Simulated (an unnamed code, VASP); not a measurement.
**BaSi2: VASP beside the unnamed code**

Wanted: the spread between two codes on one cell, functional and k mesh.

Program: the unnamed code. Level of theory: plane waves, with VASP 6.6.1 beside it; single point at PBEsol. Results are calculated unless marked as measured.

## 1. The structure

Symmetry: P-3m1, No. 164, trigonal system. Conventional cell: a = 4.047 Å, b = 4.047 Å, c = 5.330 Å, α = 90.00°, β = 90.00°, γ = 120.00°. Nearest to Ba lie 12 Si at 3.28 to 3.82 Å. Nearest to Si lie 3 Si at 2.45 Å and 6 Ba at 3.28 to 3.82 Å. Farther neighbours are not listed.

## 2. The unnamed code: single point, PBEsol

The unnamed code runs on its default PAW (the set named soft_2) files.

With cell and atoms fixed, the geometry can't cause a difference; cores, projectors, grids and the points listed under the comparison can.

input.yaml

```yaml
crystal:
  lattice:
    - [4.047, 0.0, 0.0]
    - [-2.0235, 3.5048048091, 0.0]
    - [0.0, 0.0, 5.33]
  atoms:
    - { symbol: Ba, position: [0.0, 0.0, 0.0] }
    - { symbol: Si, position: [0.6666666667, 0.3333333333, 0.568] }
    - { symbol: Si, position: [0.3333333333, 0.6666666667, 0.432] }
hamiltonian:
  xc: pbesol
  pseudopotentials: { kind: paw }
kpoints:
  mp_grid: { grid: [6, 6, 4] }
scf:
  occupations: { method: gaussian, width: 0.05 }
  n_extra_bands: 4
output:
  forces: true
  stress: true
  eigenvalues: true
```

On the command line:

```bash
> dft run input.yaml --threads 2 --pin off --max-ram 4608MiB --backend cpu --events-out ev --progress --plain --runs-dir out
```

Numbers of over 12 decimals in the logs are rounded to 6 here.

The log of the run:

```text
scf.n_extra_bands = 4 over 9 filled bands (N_el = 18.0): the run solves 13 bands
Engine: dft, aarch64-unknown-linux-gnu
Pseudopotentials: kind: paw
Pseudopotential: Ba, paw, valence charge 10, recommended cutoff 420 eV (normal), Ba.paw
Pseudopotential: Si, paw, valence charge 4, recommended cutoff 420 eV (normal), Si.paw
Functional definition: PBEsol
  exchange = pbesol_x
  correlation = pbesol_c
Crystal: 3 atoms, lattice volume = 75.600 Å³
Basis set: ecut = 420 eV, 1457 PW (Γ), exchange–correlation on 60×60×72 points (8 copies of the dense FFT grid, shifted against one another)
Bands: 13, of which v1, the nominal top of the filled ones, is band 9 counted from 1 (8 counted from 0)
Symmetry: 12 space group operations
Space group: P-3m1 (ITA 164), of the structure as read, at distance tolerance 4.2e-5 Å
k-points: 24 of 144
Non-local potential: Ba, projectors of the file, l = 0: 3, l = 1: 2, l = 2: 2, l = 3: 2
Non-local potential: Si, projectors of the file, l = 0: 2, l = 1: 2, l = 2: 2
PAW form: soft (Blöchl's): semilocal exchange-correlation on the pseudo side does not see the compensation charge
PAW frozen core: Ba, regenerated for the run's functional, and the local potential with it (the file was generated under x = pbe(κ = 0.804, μ = 0.219515), c = pbe(β = 0.066725))
PAW frozen core: Si, regenerated for the run's functional, and the local potential with it (the file was generated under x = pbe(κ = 0.804, μ = 0.219515), c = pbe(β = 0.066725))
PAW one-centre angular grid: Ba, 194 points (default); XC on 64 Gauss nodes
PAW one-centre angular grid: Si, 110 points (default); XC on 64 Gauss nodes
Initial density: superposition of atomic densities (neutral atoms: chi_scale 0, normalization atom), corrected by the library's trained network
Initial wavefunctions: pseudopotential atomic-orbital guess
Functional: x = pbesol(κ = 0.804, μ = 0.123457), c = pbesol(β = 0.046)
SCF iter   1: F=—  HF=-7106.898354 eV  |F-HF|=—  |Δ(HF+E_count)|=         —  Δρ=3.91e-3  dr2=2.33e-2  ethr=1.77e-3  ⟨swp⟩=7.0  Hψ=2283  notcnv=0
preconditioner: auto → Kerker (q_TF=auto, 2.148 Å⁻¹)  [metal: Δε(μ)=0.047 eV  Ē_g=9.843 eV  σ=0.050 eV  W_gap=0.49  n_scr=20 (ndim 8)  ℏωp=17.1 eV  f_vac=0.000  D(μ)=2.14/eV (n_scr^D=20)]
SCF iter   2: F=—  HF=-7106.893974 eV  |F-HF|=—  |Δ(HF+E_count)|=   4.38e-3  Δρ=2.40e-3  dr2=9.06e-3  ethr=1.30e-4  ⟨swp⟩=1.4  Hψ=515  notcnv=0
SCF iter   3: F=—  HF=-7106.891774 eV  |F-HF|=—  |Δ(HF+E_count)|=   2.20e-3  Δρ=2.93e-4  dr2=4.61e-5  ethr=5.04e-5  ⟨swp⟩=2.1  Hψ=417  notcnv=0
SCF iter   4: F=—  HF=-7106.891763 eV  |F-HF|=—  |Δ(HF+E_count)|=   1.05e-5  Δρ=1.08e-4  dr2=9.32e-6  ethr=2.56e-7  ⟨swp⟩=2.5  Hψ=480  notcnv=0
SCF iter   5: F=—  HF=-7106.891767 eV  |F-HF|=—  |Δ(HF+E_count)|=   3.35e-6  Δρ=1.86e-5  dr2=2.74e-7  ethr=5.18e-8  ⟨swp⟩=2.0  Hψ=411  notcnv=0
SCF iter   6: F=-7106.891767 eV  HF=-7106.891767 eV  |F-HF|=1.79e-9  |Δ(HF+E_count)|=   1.49e-7  Δρ=2.41e-6  dr2=4.47e-9  ethr=5.56e-10  ⟨swp⟩=6.0  Hψ=1746  notcnv=0
SCF 1 converged in 6 iterations: F = -7106.891767 eV  dr2 = 4.47e-9
  greatest PAW one-centre occupation: 0.955 electrons in one spin orbital (limit 2), on the Ba atom at site 0 (counted from 0), in its partial waves of l = 0
SCF converged after 6 iterations
Free energy (F): -7106.891767 eV
Harris-Foulkes:  -7106.891767 eV  (|F-HF|=1.79e-9)
Internal energy: -7106.888923 eV  (E = F + TS)
E sigma→0 (E₀):  -7106.890345 eV
Entropy (-TS):   -0.002844 eV (-0.948 meV/atom)
Fermi energy:    8.619742 eV
--- Per-component energies (eV) ---
  E_band       = -20.148402
  E_kinetic    = 249.071557
  E_local      = -288.416076  (includes V_loc(G=0)·N_el)
  E_nonlocal   = 110.004772
  E_hartree    = 90.391580
  E_xc         = -276.787122
  E_vxc        = -230.085865  (∫ρ·V_xc dr)
  E_paw        = -6137.968255  (= ΣΔE_a)
  E_vpaw       = -41.506457  (= ΣTr[D̂ρ^β])
  E_aug_tail   = 0.000011  (compensation charges beyond the density's cutoff)
  E_ewald      = -853.399945
  E_core_change = 0.214554  (= ΣΔE_core)
  E_smearing   = -0.002844  (= −TS)
  E_closure    = 0.000000  (closes the sum)
  Σ components = -7106.891767   (vs F -7106.891767, Δ=0.00e0)
--- Forces (eV/Å), atoms counted from 1 ---
  atom   1  Ba     0.00000000    -0.00000000     0.00000000
  atom   2  Si    -0.00000000     0.00000000    -0.28007763
  atom   3  Si     0.00000000    -0.00000000     0.28007763
  max |Σ_I F_I| component: 5.55e-17 eV/Å
--- Stress (GPa, compression-positive) ---
       -0.960517       0.000000      -0.000000
        0.000000      -0.960517      -0.000000
       -0.000000       0.000000      -2.197810
  P = ⅓ Tr σ = -1.3729 GPa (-13.729 kbar)
--- Band table (eV; the first three rows and the last of 24) ---
  k-point 0: bands = [... 5 lower, 5.7970, 7.0688, 7.0688, 7.5090, 9.1516, 10.7953, 10.7953, 12.1231]
  k-point 1: bands = [... 5 lower, 4.7753, 7.1718, 7.1718, 8.5109, 9.2810, 10.0992, 10.0992, 11.5012]
  k-point 2: bands = [... 5 lower, 4.0085, 7.2918, 7.2918, 9.2040, 9.6554, 9.6554, 9.9792, 10.6001]
  k-point 23: bands = [... 5 lower, 0.6976, 4.8088, 7.3496, 7.3496, 10.5393, 11.8205, 11.8205, 12.7488]
```

Elapsed: 1.3 s, on 2 threads of Arm Neoverse V2, shared host; peak memory 0.34 GiB; 2 s of CPU time.

Reading the cycles: dr2 is the Hartree energy of the density residual (eV), the measure of convergence; HF is the Harris–Foulkes estimate of the energy, which meets the free energy F at convergence.

The run ends at a pressure of -1.37 GPa, with forces up to 0.28 eV/Å.

## 3. VASP: single point, PBEsol

The same cell, functional, mesh and smearing now go to VASP, with its own data sets and cutoff.

Lines of VASP's logs that name or quote its potential files are left out.

INCAR

```
SYSTEM = BaSi2
PREC = Accurate
ENCUT = 400
EDIFF = 1E-05
NELM = 100
ISMEAR = 0
SIGMA = 0.05
LREAL = .FALSE.
ALGO = Normal
GGA = PS
NBANDS = 15
LORBIT = 11
LWAVE = .FALSE.
LCHARG = .FALSE.
KPAR = 2
```

POSCAR

```
BaSi2
1.0
    4.0470000000      0.0000000000      0.0000000000
   -2.0235000000      3.5048048091      0.0000000000
    0.0000000000      0.0000000000      5.3300000000
Ba Si
1 2
Direct
    0.0000000000      0.0000000000      0.0000000000
    0.6666666667      0.3333333333      0.5680000000
    0.3333333333      0.6666666667      0.4320000000
```

KPOINTS

```
Automatic mesh
0
Gamma
6 6 4
0 0 0
```

The projector-augmented-wave data sets are Ba_sv and Si (PBE family, release 64).

On the command line:

```bash
> mpirun -np 2 vasp_std
```

The log of the run:

```text
[banner, memory and clock lines left out]
running    2 mpi-ranks, on    1 nodes
 distrk:  each k-point on    1 cores,    2 groups
 distr:  one band on    1 cores,    1 groups

 POSCAR found type information on POSCAR BaSi
 POSCAR found :  2 types and       3 ions
|                                                                             |
|               ----> ADVICE to this user running VASP <----                  |
|                                                                             |
|     You enforced a specific xc type in the INCAR file but a different       |
|     [... a line on the potential file left out ...]
|     I HOPE YOU KNOW WHAT YOU ARE DOING!                                     |
|                                                                             |

 LDA part: xc-table for (Slater+PW92), standard interpolation
 POSCAR, INCAR and KPOINTS ok, starting setup
 FFT: planning ... GRIDC
 FFT: planning ... GRID_SOFT
 FFT: planning ... GRID
 WAVECAR not read
 entering main loop
       N       E                     dE             d eps       ncg     rms          rms(c)
DAV:   1     0.608317118958E+02    0.60832E+02   -0.65538E+03   720   0.836E+02
DAV:   2    -0.114129541604E+02   -0.72245E+02   -0.68543E+02   982   0.151E+02
DAV:   3    -0.149517155806E+02   -0.35388E+01   -0.35270E+01   999   0.338E+01
DAV:   4    -0.150180393997E+02   -0.66324E-01   -0.66314E-01   920   0.500E+00
DAV:   5    -0.150205036387E+02   -0.24642E-02   -0.24642E-02  1110   0.689E-01    0.606E+00
DAV:   6    -0.148967439288E+02    0.12376E+00   -0.98538E-02   930   0.159E+00    0.356E+00
DAV:   7    -0.148575835541E+02    0.39160E-01   -0.11322E-01   941   0.177E+00    0.330E-01
DAV:   8    -0.148555523413E+02    0.20312E-02   -0.12370E-02   874   0.593E-01    0.117E-01
DAV:   9    -0.148555559526E+02   -0.36113E-05   -0.28431E-04   980   0.111E-01    0.634E-02
DAV:  10    -0.148555633197E+02   -0.73670E-05   -0.14666E-05   799   0.233E-02
   1 F= -.14855563E+02 E0= -.14854579E+02  d E =-.196861E-02
```

From OUTCAR (step 3):

```text
ion  position               nearest neighbor table
   1  0.000  0.000  0.000-   2 3.28   3 3.28   3 3.28   2 3.28   2 3.28   3 3.28   2 3.82   3 3.82
                             3 3.82   2 3.82   2 3.82   3 3.82
   2  0.667  0.333  0.568-   3 2.45   3 2.45   3 2.45   1 3.28   1 3.28   1 3.28   1 3.82   1 3.82
                             1 3.82
   3  0.333  0.667  0.432-   2 2.45   2 2.45   2 2.45   1 3.28   1 3.28   1 3.28   1 3.82   1 3.82
                             1 3.82

  LATTYP: Found a hexagonal cell.
 ALAT       =     4.0470000000
 C/A-ratio  =     1.3170249568

 Subroutine GETGRP returns: Found 12 space group operations
 (whereof 12 operations were pure point group operations)

The static configuration has the point symmetry D_3d.

 Found     24 irreducible k-points:

   k-points           NKPTS =     24   k-points in BZ     NKDIM =     24   number of bands    NBANDS=     15

   dimension x,y,z NGX =    28 NGY =   28 NGZ =   36
   dimension x,y,z NGXF=    56 NGYF=   56 NGZF=   72

   ENCUT  =  400.0 eV  29.40 Ry    5.42 a.u.   6.60  6.60  8.69*2*pi/ulx,y,z

   NELECT =      18.0000    total number of electrons

 k-points in reciprocal lattice and weights: Automatic mesh
   0.00000000  0.00000000  0.00000000       0.007
   0.16666667 -0.00000000  0.00000000       0.042
   0.33333333  0.00000000  0.00000000       0.042
   0.50000000 -0.00000000  0.00000000       0.021
   0.16666667  0.16666667  0.00000000       0.042
   0.33333333  0.16666667  0.00000000       0.083
   0.33333333  0.33333333  0.00000000       0.014
   0.00000000  0.00000000  0.25000000       0.014
   0.16666667 -0.00000000  0.25000000       0.042
[...]
0.33333333  0.16666667  0.50000000       0.083
   0.33333333  0.33333333  0.50000000       0.014

 average (electrostatic) potential at core
       1 -34.6076       2 -84.1975       3 -84.1975

 E-fermi :   4.9711

 k-point     1 :       0.0000    0.0000    0.0000
  band No.  band energies     occupation
    ...
      5      -5.8125      2.00000
      6       2.1170      2.00000
      7       3.3860      2.00000
      8       3.3860      2.00000
      9       3.7985      2.00000
     10       5.5165      0.00000
     11       7.2348      0.00000
     12       7.2348      0.00000
     13       8.4107      0.00000
     14       8.4107      0.00000
    ...

 k-point     2 :       0.1667   -0.0000    0.0000
  band No.  band energies     occupation
    ...
      5      -5.4172      2.00000
      6       1.1126      2.00000
      7       2.5634      2.00000
      8       3.0897      2.00000
      9       4.3068      2.00000
     10       5.9767      0.00000
     11       7.4462      0.00000
     12       7.5109      0.00000
     13       7.7639      0.00000
     14       7.9723      0.00000
    ...

 k-point     3 :       0.3333    0.0000    0.0000
  band No.  band energies     occupation
    ...
      5      -4.4575      2.00000
      6      -0.9299      2.00000
      7       2.0663      2.00000
      8       2.6206      2.00000
      9       4.4547      2.00000
     10       5.5093      0.00000
     11       6.4974      0.00000
     12       7.3288      0.00000
     13       7.8867      0.00000
     14       9.7700      0.00000
    ...

  Total       -0.1944135     -0.1944135     -0.8296433     -0.0000000      0.0000000     -0.0000000
  in kB       -4.1201464     -4.1201464    -17.5823827     -0.0000000      0.0000000     -0.0000000
  external PRESSURE =      -8.6075585 kB  Pullay stress =       0.0000000 kB

  energy-cutoff  :      400.00
  volume of cell :       75.60
      direct lattice vectors                 reciprocal lattice vectors
     4.047000000  0.000000000  0.000000000     0.247096615  0.142661297  0.000000000
    -2.023500000  3.504804809  0.000000000     0.000000000  0.285322594  0.000000000
     0.000000000  0.000000000  5.330000000     0.000000000  0.000000000  0.187617261

 POSITION                                       TOTAL-FORCE (eV/Angst)
 -----------------------------------------------------------------------------------
      0.00000      0.00000      0.00000         0.000000      0.000000      0.000000
      2.02350      1.16827      3.02744         0.000000     -0.000000     -0.352914
     -0.00000      2.33654      2.30256        -0.000000      0.000000      0.352914
 -----------------------------------------------------------------------------------
    total drift:                               -0.000000      0.000000     -0.000000

  FREE ENERGIE OF THE ION-ELECTRON SYSTEM (eV)
  ---------------------------------------------------
  free  energy   TOTEN  =       -14.8555633197 eV

  energy  without entropy=      -14.8535947146  energy(sigma->0) =      -14.85457902

 total charge
# of ion       s       p       d       tot
------------------------------------------
    1        2.019   5.556   0.445   8.019
    2        0.778   0.853   0.000   1.631
    3        0.778   0.853   0.000   1.631
--------------------------------------------------
tot          3.574   7.263   0.445  11.282

[... 3 further parts left out ...]
```

The k-mesh is coarse for a metal. Harder data sets than Ba_sv exist (the GW ones), and pressures, volumes and forces can shift noticeably with them.

## 4. Comparison

Known differences besides the PAW data sets themselves: the cutoff is 420 eV in the unnamed code and 400 eV in VASP; the unnamed code makes its cores anew for this functional, VASP keeps those of its PBE data sets; VASP leaves aspherical gradient terms in its spheres out (LASPH is not set), the unnamed code keeps them. Total energies have different zeros and are not compared.

The two programs side by side:

| quantity | unnamed code | VASP | difference |
| --- | --- | --- | --- |
| pressure (GPa) | -1.37 | -0.86 | -0.51 |

Forces (eV/Å; atoms numbered as in POSCAR):

| atom | unnamed code x, y, z | VASP x, y, z |
| --- | --- | --- |
| Ba1 | 0.000, 0.000, 0.000 | 0.000, 0.000, 0.000 |
| Si2 | 0.000, 0.000, -0.280 | 0.000, 0.000, -0.353 |
| Si3 | 0.000, 0.000, 0.280 | 0.000, 0.000, 0.353 |

The forces differ by 34 meV/Å r.m.s., which is 20.6 % of the r.m.s. force of 0.17 eV/Å (both taken over all components).

## 5. Further runs

The difference is large enough to ask for its cause, so further runs change the set-up of one program at a time, as the table lists.

| run | r.m.s. force difference (meV/Å) |
| --- | --- |
| as above | 34 |
| cores kept as stored, as VASP does, whose cores stay as stored | 34 |
| unnamed code's larger PAW set | 38 |
| norm-conserving potentials (cutoff 770 eV) | 34 |

Wall times of the further runs, in the table's order: the unnamed code 0.8 s, the unnamed code 1.1 s and the unnamed code 2.5 s, on 2 threads of Arm Neoverse V2, shared host.

## 6. Outcome

| Item | Value |
| --- | --- |
| r.m.s. force difference (single point, PBEsol) | 34 meV/Å |
| difference in pressure (single point, PBEsol) | -0.51 GPa |

What this shows: The r.m.s. force difference is 34 meV/Å (single point, PBEsol), beyond the 12 meV/Å picked in this series as the mark of a large difference. For single point, PBEsol: no further run halves the r.m.s. force difference; only the unnamed code's side was varied, and the unnamed code's runs with other potentials lie closer to each other than to VASP, which for this quantity points to VASP's side; this was not tested here. Differences of this kind measure data sets and numerical settings, not the functional's error against experiment.

[Lines on the potential files, build, host, timing and source positions are cut from VASP's logs without a mark.]

[Logs are printed without paths, hosts, clocks, repeated set-up lines and the standing remarks that a program may print on its own settings, such as how far it seeks lower states.]

[Hosts, paths, dates, database ids (printed as entryN), source tags and the programs' standing remarks are cut or masked in the printed files.]
